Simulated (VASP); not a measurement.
## P2W: how numerical settings change the zone-centre modes

Aim: test the modes of P2W against the numerical settings. The starting structure is a measured crystal structure from the Crystallography Open Database.

Calculated with VASP 6.6.1; Kohn-Sham DFT with plane waves and PAW; LDA.

## Step 1: The starting structure

Symmetry: Cmc2_1, No. 36, orthorhombic system. The conventional cell has a = 3.165 Å, b = 11.160 Å, c = 4.973 Å, α = 90.00°, β = 90.00°, γ = 90.00°. W has 7 P at 2.48 to 2.49 Å nearest. Nearest to P lie 1 P at 2.15 Å and 3 W at 2.49 Å. Nearest to P lie 1 P at 2.15 Å and 4 W at 2.48 to 2.49 Å. Farther neighbours are not listed.

As a file:

```
W P
1.0
     1.58245   -5.57995    0.00000
     1.58245    5.57995    0.00000
     0.00000    0.00000    4.97320
W P
2 4
Direct
  0.09314 0.90686 0.50000
  0.90686 0.09314 0.00000
  0.29800 0.70200 0.30030
  0.70200 0.29800 0.80030
  0.42990 0.57010 0.61670
  0.57010 0.42990 0.11670
```

## Step 2: Reference modes

The cell comes from a relaxation at this level, not shown (85.60 Å³).

The input, INCAR:

```
SYSTEM = P2W
PREC = Accurate
ENCUT = 450
EDIFF = 1E-08
NELM = 100
ISMEAR = 1
SIGMA = 0.15
LREAL = .FALSE.
ALGO = Normal
GGA = CA
NBANDS = 22
LORBIT = 11
LWAVE = .FALSE.
LCHARG = .FALSE.
KPAR = 4
IBRION = 8
ISIF = 2
```

The input, POSCAR:

```
P2W
1.0
    1.5660083199     -5.5412932617      0.0000000000
    1.5660083199      5.5412932617      0.0000000000
    0.0000000000      0.0000000000      4.9321598600
W P
2 4
Direct
    0.0931451326      0.9068548674      0.5001215343
    0.9068548674      0.0931451326      0.0001215343
    0.2971378321      0.7028621679      0.2997546274
    0.7028621679      0.2971378321      0.7997546274
    0.4298263456      0.5701736544      0.6171238383
    0.5701736544      0.4298263456      0.1171238383
```

The input, KPOINTS:

```
Automatic mesh
0
Gamma
12 12 8
0 0 0
```

The projector-augmented-wave data sets are W and P (LDA family, release 64).

Run with:

```console
$ mpirun -np 4 vasp_std
```

What it wrote:

```text
[banner, memory and clock lines left out]
running    4 mpi-ranks, on    1 nodes
 distrk:  each k-point on    1 cores,    4 groups
 distr:  one band on    1 cores,    1 groups

 POSCAR found type information on POSCAR W P
 POSCAR found :  2 types and       6 ions
 LDA part: xc-table for (Slater(with rela. corr.)+CA(PZ))
 , standard interpolation
 POSCAR, INCAR and KPOINTS ok, starting setup
 FFT: planning ... GRIDC
 FFT: planning ... GRID_SOFT
 FFT: planning ... GRID
 WAVECAR not read
 entering main loop
       N       E                     dE             d eps       ncg     rms          rms(c)
DAV:   1     0.962325613420E+02    0.96233E+02   -0.12922E+04  9460   0.115E+03
DAV:   2    -0.486981245822E+02   -0.14493E+03   -0.13632E+03 12048   0.235E+02
DAV:   3    -0.572825703468E+02   -0.85844E+01   -0.82891E+01 12996   0.524E+01
DAV:   4    -0.574554957708E+02   -0.17293E+00   -0.17190E+00 12530   0.771E+00
DAV:   5    -0.574598478792E+02   -0.43521E-02   -0.43490E-02 12800   0.109E+00    0.378E+01
DAV:   6    -0.558960087821E+02    0.15638E+01   -0.66230E+00 13508   0.126E+01    0.159E+01
DAV:   7    -0.556408659838E+02    0.25514E+00   -0.12444E+00 12270   0.646E+00    0.876E+00
DAV:   8    -0.555614130927E+02    0.79453E-01   -0.21255E-01 12862   0.297E+00    0.631E-01
DAV:   9    -0.555611574514E+02    0.25564E-03   -0.19336E-02 12508   0.787E-01    0.423E-01
DAV:  10    -0.555608970890E+02    0.26036E-03   -0.13433E-03 11882   0.208E-01    0.242E-01
DAV:  11    -0.555608326101E+02    0.64479E-04   -0.36710E-04 12558   0.110E-01    0.487E-02
DAV:  12    -0.555608327300E+02   -0.11984E-06   -0.76820E-05 12066   0.544E-02    0.187E-02
DAV:  13    -0.555608317171E+02    0.10128E-05   -0.46444E-06 12088   0.129E-02    0.111E-02
DAV:  14    -0.555608312745E+02    0.44258E-06   -0.24759E-06 12920   0.856E-03    0.253E-03
DAV:  15    -0.555608312538E+02    0.20774E-07   -0.20479E-07 11792   0.288E-03    0.138E-03
DAV:  16    -0.555608312518E+02    0.19822E-08   -0.15454E-08  8656   0.735E-04
   1 F= -.55560831E+02 E0= -.55560578E+02  d E =-.760608E-03
 Linear response reoptimize wavefunctions to high precision
DAV:   1    -0.555608312507E+02    0.10746E-08   -0.97235E-09 10582   0.465E-04
DAV:   2    -0.555608312508E+02   -0.40927E-10   -0.62295E-10  7286   0.170E-04
 Linear response DOF=           9
 Linear response progress:
  Degree of freedom:   1/  9
       N       E                     dE             d eps       ncg     rms          rms(c)
RMM:   1    -0.118916779657E+00   -0.11892E+00   -0.11010E-01 45328   0.162E+00
RMM:   2    -0.115529238662E+00    0.33875E-02   -0.42521E-03 40977   0.300E-01    0.159E-01
RMM:   3    -0.115361022277E+00    0.16822E-03   -0.43626E-04 44109   0.858E-02    0.909E-02
RMM:   4    -0.115539420615E+00   -0.17840E-03   -0.23954E-04 42705   0.769E-02    0.122E-02
RMM:   5    -0.115555741851E+00   -0.16321E-04   -0.14975E-05 46102   0.161E-02    0.346E-03
RMM:   6    -0.115561549475E+00   -0.58076E-05   -0.58050E-07 45496   0.301E-03    0.153E-03
RMM:   7    -0.115564698959E+00   -0.31495E-05   -0.10674E-07 46242   0.146E-03    0.214E-04
RMM:   8    -0.115564787052E+00   -0.88093E-07    0.23164E-09 46806   0.386E-04    0.677E-05
RMM:   9    -0.115564675162E+00    0.11189E-06   -0.13287E-08 48880   0.102E-04    0.422E-05
RMM:  10    -0.115564578640E+00    0.96522E-07   -0.43545E-08 48223   0.518E-05    0.935E-06
RMM:  11    -0.115564587689E+00   -0.90482E-08   -0.16552E-08 50206   0.344E-05    0.332E-06
 first order change of Fermi-energy  -0.49131E-04
 force on displaced ion       1 direction 1 : -18.175   0.002  -0.000
 Linear response progress:
  Degree of freedom:   2/  9
       N       E                     dE             d eps       ncg     rms          rms(c)
RMM:   1    -0.144955534292E+00   -0.14496E+00   -0.13901E-01 26362   0.170E+00
RMM:   2    -0.135987039394E+00    0.89685E-02   -0.65535E-03 22727   0.401E-01    0.198E-01
RMM:   3    -0.135381026472E+00    0.60601E-03   -0.18509E-03 24258   0.163E-01    0.112E-01
RMM:   4    -0.135435082707E+00   -0.54056E-04   -0.29104E-04 24130   0.778E-02    0.548E-02
RMM:   5    -0.135525382869E+00   -0.90300E-04   -0.77635E-05 24047   0.384E-02    0.243E-02
RMM:   6    -0.135613561388E+00   -0.88179E-04   -0.15713E-05 24135   0.196E-02    0.616E-03
RMM:   7    -0.135630340060E+00   -0.16779E-04   -0.19217E-06 25879   0.377E-03    0.334E-03
RMM:   8    -0.135637635987E+00   -0.72959E-05   -0.57000E-07 25352   0.183E-03    0.821E-04
RMM:   9    -0.135638244738E+00   -0.60875E-06    0.21324E-08 25737   0.685E-04    0.284E-04
RMM:  10    -0.135638210521E+00    0.34217E-07   -0.16463E-07 25973   0.229E-04    0.803E-05
RMM:  11    -0.135637967564E+00    0.24296E-06   -0.22454E-07 26448   0.109E-04    0.222E-05
RMM:  12    -0.135637947296E+00    0.20268E-07   -0.96637E-08 27095   0.500E-05    0.634E-06
RMM:  13    -0.135637958876E+00   -0.11580E-07   -0.15971E-08 28105   0.336E-05    0.222E-06
RMM:  14    -0.135637949000E+00    0.98762E-08   -0.23293E-09 26725   0.291E-05    0.687E-07
 first order change of Fermi-energy   0.77459E+00
 force on displaced ion       1 direction 2 :   0.000 -21.623   0.922
 Linear response progress:
  Degree of freedom:   3/  9
       N       E                     dE             d eps       ncg     rms          rms(c)
[...]
RMM:   6    -0.592184671505E-01    0.28808E-05   -0.11108E-05 25369   0.955E-03    0.712E-03
RMM:   7    -0.592091547295E-01    0.93124E-05    0.25154E-08 25410   0.370E-03    0.257E-03
RMM:   8    -0.592085632674E-01    0.59146E-06    0.86000E-07 26145   0.123E-03    0.666E-04
RMM:   9    -0.592095078236E-01   -0.94456E-06    0.28034E-07 26010   0.395E-04    0.195E-04
RMM:  10    -0.592098603359E-01   -0.35251E-06    0.18073E-07 26263   0.143E-04    0.433E-05
RMM:  11    -0.592098354571E-01    0.24879E-07   -0.41705E-08 26733   0.662E-05    0.127E-05
RMM:  12    -0.592098644467E-01   -0.28990E-07   -0.40715E-08 27249   0.369E-05    0.398E-06
RMM:  13    -0.592098617769E-01    0.26697E-08    0.96971E-09 27462   0.271E-05    0.118E-06
 first order change of Fermi-energy  -0.10239E-01
 force on displaced ion       3 direction 2 :   0.000 -18.458   0.023
 Linear response progress:
  Degree of freedom:   6/  9
       N       E                     dE             d eps       ncg     rms          rms(c)
RMM:   1    -0.650187079390E-01   -0.65019E-01   -0.11060E-02 36469   0.143E+00
RMM:   2    -0.556446241043E-01    0.93741E-02   -0.43600E-03 23237   0.380E-01    0.222E-01
RMM:   3    -0.556888904725E-01   -0.44266E-04   -0.69474E-04 24132   0.116E-01    0.163E-01
RMM:   4    -0.557360777050E-01   -0.47187E-04   -0.18677E-04 23928   0.501E-02    0.790E-02
RMM:   5    -0.558275531612E-01   -0.91475E-04   -0.88789E-05 23888   0.324E-02    0.154E-02
RMM:   6    -0.558139506344E-01    0.13603E-04    0.57147E-06 25249   0.848E-03    0.640E-03
RMM:   7    -0.558030738932E-01    0.10877E-04    0.14621E-06 25421   0.411E-03    0.190E-03
RMM:   8    -0.558048085630E-01   -0.17347E-05   -0.10188E-06 26061   0.109E-03    0.590E-04
RMM:   9    -0.558050384220E-01   -0.22986E-06    0.34609E-07 26034   0.353E-04    0.164E-04
RMM:  10    -0.558055014405E-01   -0.46302E-06   -0.26280E-07 26125   0.161E-04    0.429E-05
RMM:  11    -0.558054248378E-01    0.76603E-07   -0.11826E-07 26775   0.670E-05    0.149E-05
RMM:  12    -0.558054519898E-01   -0.27152E-07   -0.47275E-08 27251   0.381E-05    0.309E-06
RMM:  13    -0.558054443960E-01    0.75938E-08   -0.60497E-10 27376   0.285E-05    0.133E-06
 first order change of Fermi-energy   0.61768E-01
 force on displaced ion       3 direction 3 :   0.000   0.022 -17.133
 Linear response progress:
  Degree of freedom:   7/  9
       N       E                     dE             d eps       ncg     rms          rms(c)
RMM:   1    -0.474463051999E-01   -0.47446E-01   -0.54328E-03 62529   0.128E+00
RMM:   2    -0.432792485142E-01    0.41671E-02   -0.28450E-03 41694   0.299E-01    0.135E-01
RMM:   3    -0.434708569250E-01   -0.19161E-03   -0.25839E-04 43978   0.706E-02    0.781E-02
RMM:   4    -0.437510844315E-01   -0.28023E-03   -0.14757E-04 42512   0.514E-02    0.148E-02
RMM:   5    -0.436921267509E-01    0.58958E-04   -0.10642E-05 45618   0.147E-02    0.343E-03
RMM:   6    -0.436983525025E-01   -0.62258E-05   -0.70140E-07 46285   0.255E-03    0.215E-03
RMM:   7    -0.437064384884E-01   -0.80860E-05   -0.21606E-07 46006   0.128E-03    0.473E-04
RMM:   8    -0.437065361152E-01   -0.97627E-07    0.21242E-08 47734   0.315E-04    0.236E-04
RMM:   9    -0.437064132703E-01    0.12284E-06   -0.98348E-09 48292   0.770E-05    0.186E-04
RMM:  10    -0.437060841954E-01    0.32907E-06   -0.22986E-08 46617   0.941E-05    0.130E-05
RMM:  11    -0.437061845038E-01   -0.10031E-06   -0.98606E-08 49344   0.439E-05    0.802E-06
RMM:  12    -0.437061555465E-01    0.28957E-07    0.46202E-08 49950   0.283E-05    0.157E-06
RMM:  13    -0.437061620882E-01   -0.65417E-08   -0.24811E-08 50645   0.239E-05    0.620E-07
 first order change of Fermi-energy  -0.10768E-04
 force on displaced ion       5 direction 1 : -10.085   0.001  -0.001
 Linear response progress:
  Degree of freedom:   8/  9
       N       E                     dE             d eps       ncg     rms          rms(c)
RMM:   1    -0.671233779895E-01   -0.67123E-01    0.81438E-03 36886   0.148E+00
RMM:   2    -0.581196958131E-01    0.90037E-02   -0.45287E-03 23172   0.392E-01    0.249E-01
RMM:   3    -0.581195971634E-01    0.98650E-07   -0.62977E-04 24114   0.111E-01    0.176E-01
RMM:   4    -0.581922790644E-01   -0.72682E-04   -0.18933E-04 24002   0.491E-02    0.692E-02
RMM:   5    -0.582432454321E-01   -0.50966E-04   -0.16659E-05 23615   0.323E-02    0.195E-02
RMM:   6    -0.582446692265E-01   -0.14238E-05   -0.55651E-06 24698   0.971E-03    0.644E-03
RMM:   7    -0.582372516651E-01    0.74176E-05   -0.27241E-06 25692   0.395E-03    0.206E-03
RMM:   8    -0.582373016730E-01   -0.50008E-07   -0.13689E-06 25906   0.114E-03    0.595E-04
RMM:   9    -0.582376497319E-01   -0.34806E-06   -0.95556E-08 26109   0.369E-04    0.189E-04
RMM:  10    -0.582379878720E-01   -0.33814E-06    0.57717E-08 25950   0.180E-04    0.422E-05
RMM:  11    -0.582379800709E-01    0.78011E-08   -0.12624E-07 26913   0.694E-05    0.156E-05
RMM:  12    -0.582379841213E-01   -0.40504E-08   -0.33277E-08 27203   0.364E-05    0.338E-06
 first order change of Fermi-energy   0.37197E+00
 force on displaced ion       5 direction 2 :   0.000 -19.107   3.352
 Linear response progress:
  Degree of freedom:   9/  9
       N       E                     dE             d eps       ncg     rms          rms(c)
RMM:   1    -0.661555455226E-01   -0.66156E-01    0.79852E-03 37136   0.150E+00
RMM:   2    -0.567136150914E-01    0.94419E-02   -0.49366E-03 23126   0.401E-01    0.263E-01
RMM:   3    -0.567034397473E-01    0.10175E-04   -0.11234E-03 23703   0.145E-01    0.202E-01
RMM:   4    -0.567358405552E-01   -0.32401E-04   -0.16279E-04 23629   0.585E-02    0.106E-01
RMM:   5    -0.568487874457E-01   -0.11295E-03   -0.46711E-05 23900   0.339E-02    0.208E-02
RMM:   6    -0.568478296844E-01    0.95776E-06   -0.12180E-05 25068   0.997E-03    0.644E-03
RMM:   7    -0.568385842178E-01    0.92455E-05   -0.39995E-06 25623   0.406E-03    0.214E-03
RMM:   8    -0.568382467436E-01    0.33747E-06    0.29126E-07 25932   0.131E-03    0.626E-04
RMM:   9    -0.568383492498E-01   -0.10251E-06   -0.14148E-07 25851   0.436E-04    0.221E-04
RMM:  10    -0.568388387843E-01   -0.48953E-06   -0.11676E-08 25977   0.217E-04    0.409E-05
RMM:  11    -0.568388152173E-01    0.23567E-07   -0.19937E-07 26860   0.794E-05    0.170E-05
RMM:  12    -0.568388116204E-01    0.35969E-08   -0.70195E-08 27013   0.400E-05    0.495E-06
 first order change of Fermi-energy   0.22490E+00
 force on displaced ion       5 direction 3 :   0.000   3.351 -19.022
 Linear response finished
```

Run time: 19 min. Hardware: 4 MPI ranks of Intel Xeon 6975P-C (Granite Rapids), shared host; peak memory 6.6 GiB; 76 min of CPU time.

Lines that name or quote the potential files are left out of all logs, and their timing lines are given in words.

(Continued in part 2 of 3.)

[Lines on the potential files, build, host, timing and source positions are cut from VASP's logs without a mark.]

[Logs are printed without paths, hosts, clocks, repeated set-up lines and the standing remarks that a program may print on its own settings, such as how far it seeks lower states.]

[Hosts, paths, dates, database ids (printed as entryN), source tags and the programs' standing remarks are cut or masked in the printed files.]
